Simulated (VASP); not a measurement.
# Ni3Pt (Pm-3m) in VASP: single point with PBEsol

Aim: the single point of Ni3Pt with PBEsol.

Program: VASP 6.6.1. These are calculated values, not measurements. Logs are shortened: lines on timing, memory, paths and dates and some standing lists are left out, and cuts for length are marked.

### 1 The cell of the first run

The structure is cubic, space group Pm-3m (No. 221). The conventional cell has a = 3.625 Å, b = 3.625 Å, c = 3.625 Å, α = 90.00°, β = 90.00°, γ = 90.00°. Ni (site symmetry 4/mmm) has 8 Ni at 2.56 Å and 4 Pt at 2.56 Å within 3.4 Å. Pt (site symmetry m-3m) has 12 Ni at 2.56 Å within 3.4 Å.

### 2 Single point, PBEsol, collinear spin, ferromagnetic start

File POSCAR:

```
Ni3Pt
1.0
    3.6245667900      0.0000000000      0.0000000000
    0.0000000000      3.6245667900      0.0000000000
    0.0000000000      0.0000000000      3.6245667900
Ni Pt
3 1
Direct
    0.5000000000      0.0000000000      0.5000000000
    0.0000000000      0.5000000000      0.5000000000
    0.5000000000      0.5000000000      0.0000000000
    0.0000000000      0.0000000000      0.0000000000
```

File INCAR.step1:

```
SYSTEM = Ni3Pt
ALGO = Normal ; EDIFF = 1E-6
ENCUT = 520 ; GGA = PS
GGA_COMPAT = .FALSE. ; ISIF = 2
ISMEAR = 1 ; ISPIN = 2
LASPH = .TRUE. ; LCHARG = .TRUE.
LMAXMIX = 4 ; LORBIT = 11
LREAL = .FALSE. ; LWAVE = .FALSE.
MAGMOM = 1.5 1.5 1.5 0 ; NBANDS = 32
NEDOS = 2001 ; NELM = 200
PREC = Accurate ; SIGMA = 0.1
```

File KPOINTS.step1:

```
k-points
0
G
  6 6 6
  0 0 0
```

File INCAR.step2:

```
SYSTEM = Ni3Pt
ALGO = Normal ; EDIFF = 1E-6
ENCUT = 520 ; GGA = PS
GGA_COMPAT = .FALSE. ; ICHARG = 11
ISIF = 2 ; ISMEAR = -5
ISPIN = 2 ; LASPH = .TRUE.
LCHARG = .FALSE. ; LMAXMIX = 4
LORBIT = 11 ; LREAL = .FALSE.
LWAVE = .FALSE. ; MAGMOM = 1.5 1.5 1.5 0
NEDOS = 1001 ; NELM = 200
PREC = Accurate ; SIGMA = 0.1
```

File KPOINTS.step2:

```
k-points
0
G
  9 9 9
  0 0 0
```

Potentials or basis: VASP PAW PBE potentials, release 64 (Ni, Pt).

Started as:

```
cat potpaw_PBE.64/Ni/POTCAR potpaw_PBE.64/Pt/POTCAR > POTCAR
cp INCAR.step1 INCAR
cp KPOINTS.step1 KPOINTS
mpirun -np 1 vasp_std > vasp.out
cp INCAR.step2 INCAR
cp KPOINTS.step2 KPOINTS
mpirun -np 1 vasp_std > vasp.out
```

OUTCAR:

```text
SYSTEM = Ni3Pt
   EDIFF = 1E-6
   ENCUT = 520
   GGA = PS
   ICHARG = 11
   ISIF = 2
   ISMEAR = -5
   ISPIN = 2
   LASPH = .TRUE.
   LORBIT = 11
   LREAL = .FALSE.
   NELM = 200
   PREC = Accurate

 ion  position               nearest neighbor table
   1  0.500  0.000  0.500-   2 2.56   3 2.56   4 2.56   3 2.56   4 2.56   2 2.56   3 2.56   3 2.56
                             2 2.56   4 2.56   4 2.56   2 2.56
   2  0.000  0.500  0.500-   1 2.56   3 2.56   4 2.56   3 2.56   4 2.56   1 2.56   4 2.56   4 2.56
                             1 2.56   3 2.56   3 2.56   1 2.56
   3  0.500  0.500  0.000-   1 2.56   2 2.56   4 2.56   1 2.56   2 2.56   1 2.56   4 2.56   1 2.56
                             2 2.56   4 2.56   2 2.56   4 2.56
   4  0.000  0.000  0.000-   1 2.56   2 2.56   3 2.56   1 2.56   2 2.56   2 2.56   3 2.56   2 2.56
                             1 2.56   3 2.56   1 2.56   3 2.56

  LATTYP: Found a simple cubic cell.
 ALAT       =     3.6245667900

  Lattice vectors:

 A1 = (   3.6245667900,   0.0000000000,   0.0000000000)
 A2 = (   0.0000000000,   3.6245667900,   0.0000000000)
 A3 = (   0.0000000000,   0.0000000000,   3.6245667900)

Analysis of symmetry for initial positions (statically):
=====================================================================
 Subroutine PRICEL returns:
 Original cell was already a primitive cell.

 Routine SETGRP: Setting up the symmetry group for a
 simple cubic supercell.

 Subroutine GETGRP returns: Found 48 space group operations
 (whereof 48 operations were pure point group operations)
 out of a pool of 48 trial point group operations.

The static configuration has the point symmetry O_h .

Analysis of symmetry for dynamics (positions and initial velocities):
=====================================================================
 Subroutine PRICEL returns:
 Original cell was already a primitive cell.

 Routine SETGRP: Setting up the symmetry group for a
 simple cubic supercell.

 Subroutine GETGRP returns: Found 48 space group operations
 (whereof 48 operations were pure point group operations)
 out of a pool of 48 trial point group operations.

The dynamic configuration has the point symmetry O_h .

Analysis of structural, dynamic, and magnetic symmetry:
=====================================================================
 Subroutine PRICEL returns:
 Original cell was already a primitive cell.

 Routine SETGRP: Setting up the symmetry group for a
 simple cubic supercell.

 Subroutine GETGRP returns: Found 48 space group operations
 (whereof 48 operations were pure point group operations)
 out of a pool of 48 trial point group operations.

The overall configuration has the point symmetry O_h .

 Subroutine INISYM returns: Found 48 space group operations
 (whereof 48 operations are pure point group operations),
 and found     1 'primitive' translations

----------------------------------------------------------------------------------------

                                     Primitive cell

  volume of cell :      47.6177

  direct lattice vectors                    reciprocal lattice vectors
     3.624566790  0.000000000  0.000000000     0.275895040  0.000000000  0.000000000
     0.000000000  3.624566790  0.000000000     0.000000000  0.275895040  0.000000000
     0.000000000  0.000000000  3.624566790     0.000000000  0.000000000  0.275895040

  length of vectors
     3.624566790  3.624566790  3.624566790     0.275895040  0.275895040  0.275895040

  position of ions in fractional coordinates (direct lattice)
     0.500000000  0.000000000  0.500000000
     0.000000000  0.500000000  0.500000000
     0.500000000  0.500000000  0.000000000
     0.000000000  0.000000000  0.000000000

  ion indices of the primitive-cell ions
   primitive index   ion index
                 1           1
                 2           2
                 3           3
                 4           4

----------------------------------------------------------------------------------------

 KPOINTS: k-points

Automatic generation of k-mesh.
 Grid dimensions read from file:
 generate k-points for:    9    9    9

 Generating k-lattice:

  Cartesian coordinates                     Fractional coordinates (reciprocal lattice)
     0.030655004  0.000000000  0.000000000     0.111111111  0.000000000  0.000000000
     0.000000000  0.030655004  0.000000000     0.000000000  0.111111111  0.000000000
     0.000000000  0.000000000  0.030655004     0.000000000  0.000000000  0.111111111

  Length of vectors
     0.030655004  0.030655004  0.030655004

  Shift w.r.t. Gamma in fractional coordinates (k-lattice)
     0.000000000  0.000000000  0.000000000

 TETIRR: Found    353 inequivalent tetrahedra from     4374

 Subroutine IBZKPT returns following result:
 ===========================================

 Found     35 irreducible k-points:

 Following reciprocal coordinates:
            Coordinates               Weight
  0.000000  0.000000  0.000000      1.000000
  0.111111  0.000000  0.000000      6.000000
  0.222222  0.000000  0.000000      6.000000
  0.333333  0.000000  0.000000      6.000000
  0.444444  0.000000  0.000000      6.000000
  0.111111  0.111111  0.000000     12.000000
[... 16 lines left out ...]
  0.333333  0.333333  0.111111     24.000000
  0.444444  0.333333  0.111111     48.000000
 [... further k-points ...]
   k-points           NKPTS =     35   k-points in BZ     NKDIM =     35   number of bands    NBANDS=     26
   number of dos      NEDOS =   1001   number of ions     NIONS =      4
   total plane-waves  NPLWV =  21952
   dimension x,y,z NGX =    28 NGY =   28 NGZ =   28
   dimension x,y,z NGXF=    56 NGYF=   56 NGZF=   56
   ions per type =               3   1
   NGX,Y,Z   is equivalent  to a cutoff of  12.84, 12.84, 12.84 a.u.
   NGXF,Y,Z  is equivalent  to a cutoff of  25.69, 25.69, 25.69 a.u.
 SYSTEM =  Ni3Pt
   PREC   = accura    normal or accurate (medium, high low for compatibility)
   ISTART =      0    job   : 0-new  1-cont  2-samecut
   ICHARG =     11    charge: 1-file 2-atom 10-const
   ISPIN  =      2    spin polarized calculation?
   LNONCOLLINEAR =      F non collinear calculations
   LSORBIT =      F    spin-orbit coupling
   LASPH  =      T    aspherical Exc in radial PAW
   ENCUT  =  520.0 eV  38.22 Ry    6.18 a.u.   6.74  6.74  6.74*2*pi/ulx,y,z
   NELM   =    200;   NELMIN=  2; NELMDL=  0     # of ELM steps
   EDIFF  = 0.1E-05   stopping-criterion for ELM
   LREAL  =      F    real-space projection
   EDIFFG = 0.1E-04   stopping-criterion for IOM
   NSW    =      0    number of steps for IOM
   IBRION =     -1    ionic relax: 0-MD 1-quasi-New 2-CG
   NFREE  =      0    steps in history (QN), initial steepest desc. (CG)
   ISIF   =      2    stress and relaxation
   ISYM   =      2    0-nonsym 1-usesym 2-fastsym
   POTIM  = 0.5000    time-step for ionic-motion
   TEBEG  =    0.0;   TEEND  =   0.0 temperature during run
   PSTRESS=    0.0 pullay stress
   NELECT =      40.0000    total number of electrons
   NUPDOWN=      -1.0000    fix difference up-down
   EMIN   =  10.00;   EMAX   =-10.00  energy-range for DOS
   EFERMI =   0.00;   METHOD = LEGACY
   ISMEAR =    -5;   SIGMA  =   0.10  broadening in eV -4-tet -1-fermi 0-gaus
   EFERMI_NEDOS =   21; number of points for ismear=-14 and -15
   IALGO  =     38    algorithm
   IMIX   =      4    mixing-type and parameters
     AMIX     =   0.40;   BMIX     =  1.00
     AMIX_MAG =   1.60;   BMIX_MAG =  1.00
  volume/ion in A,a.u.               =      11.90        80.34
  Fermi-wavevector in a.u.,A,eV,Ry     =   1.544681  2.919023 32.464024  2.386038
  Thomas-Fermi vector in A             =   2.650167
   LORBIT       =     11    0 simple, 1 ext, 2 COOP (PROOUT), +10 PAW based schemes
   GGA     = PS    functional components
   LHFCALC =     F    Hartree Fock is set to
   AEXX    =    0.0000 exact exchange contribution
   IVDW    =     0    specifies the selected vdW correction
   LEPSILON=     F    determine dielectric tensor
   LRPA    =     F    only Hartree local field effects (RPA)
 spin polarized calculation
 Fermi weights with tetrahedron method with Bloechl corrections
  energy-cutoff  :      520.00
  volume of cell :       47.62
 maximum number of plane-waves:      1309
 NGX is ok and might be reduce to    28

 number of electron      40.0000059 magnetization       2.4080133

 Free energy of the ion-electron system (eV)
  ---------------------------------------------------
  ext. energy  EPLUGINS =         0.00000000
  ---------------------------------------------------
  free energy    TOTEN  =       -25.62782785 eV

  energy without entropy =      -25.62782785  energy(sigma->0) =      -25.62782785

 E-fermi :   9.8308     XC(G=0): -13.4996

 val. band max:        9.9039539985   @ k =   0.0000   0.0000   0.0000
 cond. band min:       9.7201940934   @ k =   0.3333   0.1111   0.1111
 fundamental gap:     -0.1837599051
 Fermi energy:         9.8308225315

 spin component 1

 k-point     1 :       0.0000    0.0000    0.0000
  band No.  band energies     occupation
      1       0.3146      1.00000
      2       3.8117      1.00000
      3       3.8117      1.00000
      4       4.7402      1.00000
      5       4.7402      1.00000
      6       4.7402      1.00000
[... 18 lines left out ...]
     25      18.0399      0.00000
     26      20.1400      0.00000

 k-point     2 :       0.1111    0.0000    0.0000
  band No.  band energies     occupation
      1       0.4787      1.00000
      2       3.8884      1.00000
      3       3.9021      1.00000
      4       4.7875      1.00000
      5       4.8025      1.00000
      6       4.8025      1.00000
[... 18 lines left out ...]
     25      18.4024      0.00000
[... 608 lines left out ...]
     25      16.5074      0.00000
     26      19.8349      0.00000

 k-point    24 :       0.4444    0.3333    0.1111
  band No.  band energies     occupation
      1       3.6569      1.00000
      2       4.2497      1.00000
      3       5.0033      1.00000
      4       5.3042      1.00000
      5       5.6102      1.00000
      6       6.1268      1.00000
[... 18 lines left out ...]
     25      17.4719      0.00000
     26      18.6364      0.00000

 [... further k-points ...]

 spin component 2

 k-point     1 :       0.0000    0.0000    0.0000
  band No.  band energies     occupation
      1       0.3352      1.00000
      2       4.0271      1.00000
      3       4.0271      1.00000
      4       5.1503      1.00000
      5       5.1503      1.00000
      6       5.1503      1.00000
[... 18 lines left out ...]
     25      18.3339      0.00000
     26      20.3639      0.00000

 k-point     2 :       0.1111    0.0000    0.0000
  band No.  band energies     occupation
      1       0.4995      1.00000
      2       4.1033      1.00000
      3       4.1159      1.00000
      4       5.1977      1.00000
      5       5.2064      1.00000
      6       5.2064      1.00000
[... 18 lines left out ...]
     25      18.6749      0.00000
[... 608 lines left out ...]
     25      16.7627      0.00000
     26      20.0367      0.00000

 k-point    24 :       0.4444    0.3333    0.1111
  band No.  band energies     occupation
      1       3.7442      1.00000
      2       4.3784      1.00000
      3       5.2514      1.00000
      4       5.5318      1.00000
      5       5.8994      1.00000
      6       6.3822      1.00000
[... 18 lines left out ...]
     25      17.7082      0.00000
     26      18.8507      0.00000

 [... further k-points ...]

------------------------ aborting loop because EDIFF is reached ----------------------------------------

  FORCE on cell =-STRESS in cart. coord.  units (eV):
  Direction    XX          YY          ZZ          XY          YZ          ZX
  --------------------------------------------------------------------------------------
  -------------------------------------------------------------------------------------
  Total       -0.0698088     -0.0698088     -0.0698088      0.0000000      0.0000000     -0.0000000
  in kB       -2.3488358     -2.3488358     -2.3488358      0.0000000      0.0000000     -0.0000000
  external PRESSURE =      -2.3488358 kB  Pullay stress =       0.0000000 kB

 VOLUME and BASIS-vectors are now :
 -----------------------------------------------------------------------------
  energy-cutoff  :      520.00
  volume of cell :       47.62
      direct lattice vectors                 reciprocal lattice vectors
     3.624566790  0.000000000  0.000000000     0.275895040  0.000000000  0.000000000
     0.000000000  3.624566790  0.000000000     0.000000000  0.275895040  0.000000000
     0.000000000  0.000000000  3.624566790     0.000000000  0.000000000  0.275895040

 POSITION                                       TOTAL-FORCE (eV/Angst)
 -----------------------------------------------------------------------------------
      1.81228      0.00000      1.81228         0.000000      0.000000      0.000000
      0.00000      1.81228      1.81228         0.000000      0.000000      0.000000
      1.81228      1.81228      0.00000         0.000000      0.000000      0.000000
      0.00000      0.00000      0.00000         0.000000      0.000000      0.000000
 -----------------------------------------------------------------------------------
    total drift:                               -0.000000      0.000000      0.000000

  FREE ENERGIE OF THE ION-ELECTRON SYSTEM (eV)
  ---------------------------------------------------
  free  energy   TOTEN  =       -25.6278278479 eV

  energy  without entropy=      -25.6278278479  energy(sigma->0) =      -25.62782785

 total charge

# of ion       s       p       d       tot
------------------------------------------
    1        0.472   0.494   8.320   9.285
    2        0.472   0.494   8.320   9.285
    3        0.472   0.494   8.320   9.285
    4        0.739   0.669   8.056   9.464
--------------------------------------------------
tot          2.155   2.150  33.016  37.321

 magnetization (x)

# of ion       s       p       d       tot
------------------------------------------
    1       -0.005  -0.017   0.694   0.673
    2       -0.005  -0.017   0.694   0.673
    3       -0.005  -0.017   0.694   0.673
    4       -0.007  -0.031   0.351   0.314
--------------------------------------------------
tot         -0.021  -0.082   2.434   2.332
```

Wall time 2.3 min (1 thread of Intel Xeon Platinum 8375C at 2.90GHz (Ice Lake), shared host); peak memory 0.21 GiB.

What came out:

* Net moment: 2.41 μB per cell
* Site moments: Ni +0.67; Pt +0.31 μB
* Valence electrons inside the program's atomic spheres: Ni 9.29; Pt 9.46

Caveat: the PAW data sets were made with another functional, which shifts forces and pressure a little; spin-orbit coupling is left out, which moves the levels of the heavy elements; tetrahedron occupations give inexact forces and stress in metals.
